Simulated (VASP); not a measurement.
A run of VASP 6.6.1:

INCAR

```
SYSTEM = Sb7Mo3
PREC = Accurate
ENCUT = 300
EDIFF = 1E-7
ISMEAR = 1
SIGMA = 0.1
LREAL = .FALSE.
LASPH = .TRUE.
NELM = 80
ALGO = Normal
ISIF = 3
LWAVE = .FALSE.
LCHARG = .FALSE.
GGA = PE
IBRION = 2
NSW = 90
EDIFFG = -0.005
```

File KPOINTS:

```
regular mesh
0
G
  3 3 3
  0 0 0
```

POSCAR

```
Sb7Mo3                                  
1.0
   -4.8218051322      4.8218051322      4.8218051322
    4.8218051322     -4.8218051322      4.8218051322
    4.8218051322      4.8218051322     -4.8218051322
  Sb              Mo            
    14     6
Direct
     0.7500000000000000    0.2500000000000000    0.5000000000000000
     0.5000000000000000    0.2500000000000000    0.7500000000000000
     0.5000000000000000    0.7500000000000000    0.2500000000000000
     0.2500000000000000    0.5000000000000000    0.7500000000000000
     0.7500000000000000    0.5000000000000000    0.2500000000000000
     0.2500000000000000    0.7500000000000000    0.5000000000000000
     0.3206460987645735    0.3206460987645735    0.3206460987645735
     0.0000000000000000    0.0000000000000000    0.3206460987645735
     0.3206460987645735    0.0000000000000000    0.0000000000000000
     0.0000000000000000    0.3206460987645735    0.0000000000000000
     0.6793539012354265    0.0000000000000000    0.0000000000000000
     0.0000000000000000    0.6793539012354265    0.0000000000000000
     0.0000000000000000    0.0000000000000000    0.6793539012354265
     0.6793539012354265    0.6793539012354265    0.6793539012354265
     0.3419126353321302    0.3419126353321302    0.0000000000000000
     0.0000000000000000    0.3419126353321302    0.3419126353321302
     0.0000000000000000    0.6580873646678699    0.6580873646678699
     0.6580873646678699    0.0000000000000000    0.6580873646678699
     0.3419126353321302    0.0000000000000000    0.3419126353321302
     0.6580873646678699    0.6580873646678699    0.0000000000000000
```

Potentials or basis: VASP PAW PBE potentials, release 64 (Sb, Mo).

Command:

```bash
$ cat potpaw_PBE.64/Sb/POTCAR potpaw_PBE.64/Mo/POTCAR > POTCAR
$ mpirun -np 8 vasp_std > vasp.out
```

Hardware: 8 MPI ranks on Intel(R) Xeon(R) Platinum 8559C (Emerald Rapids), with other jobs on the host.

Estimate the wall time of this run.

Wall time 16 s on 8 MPI ranks on Intel(R) Xeon(R) Platinum 8559C (Emerald Rapids) (shared host), peak memory 0.15 GiB a rank. Counts: scf iterations 16, k points 4, ion steps 1.
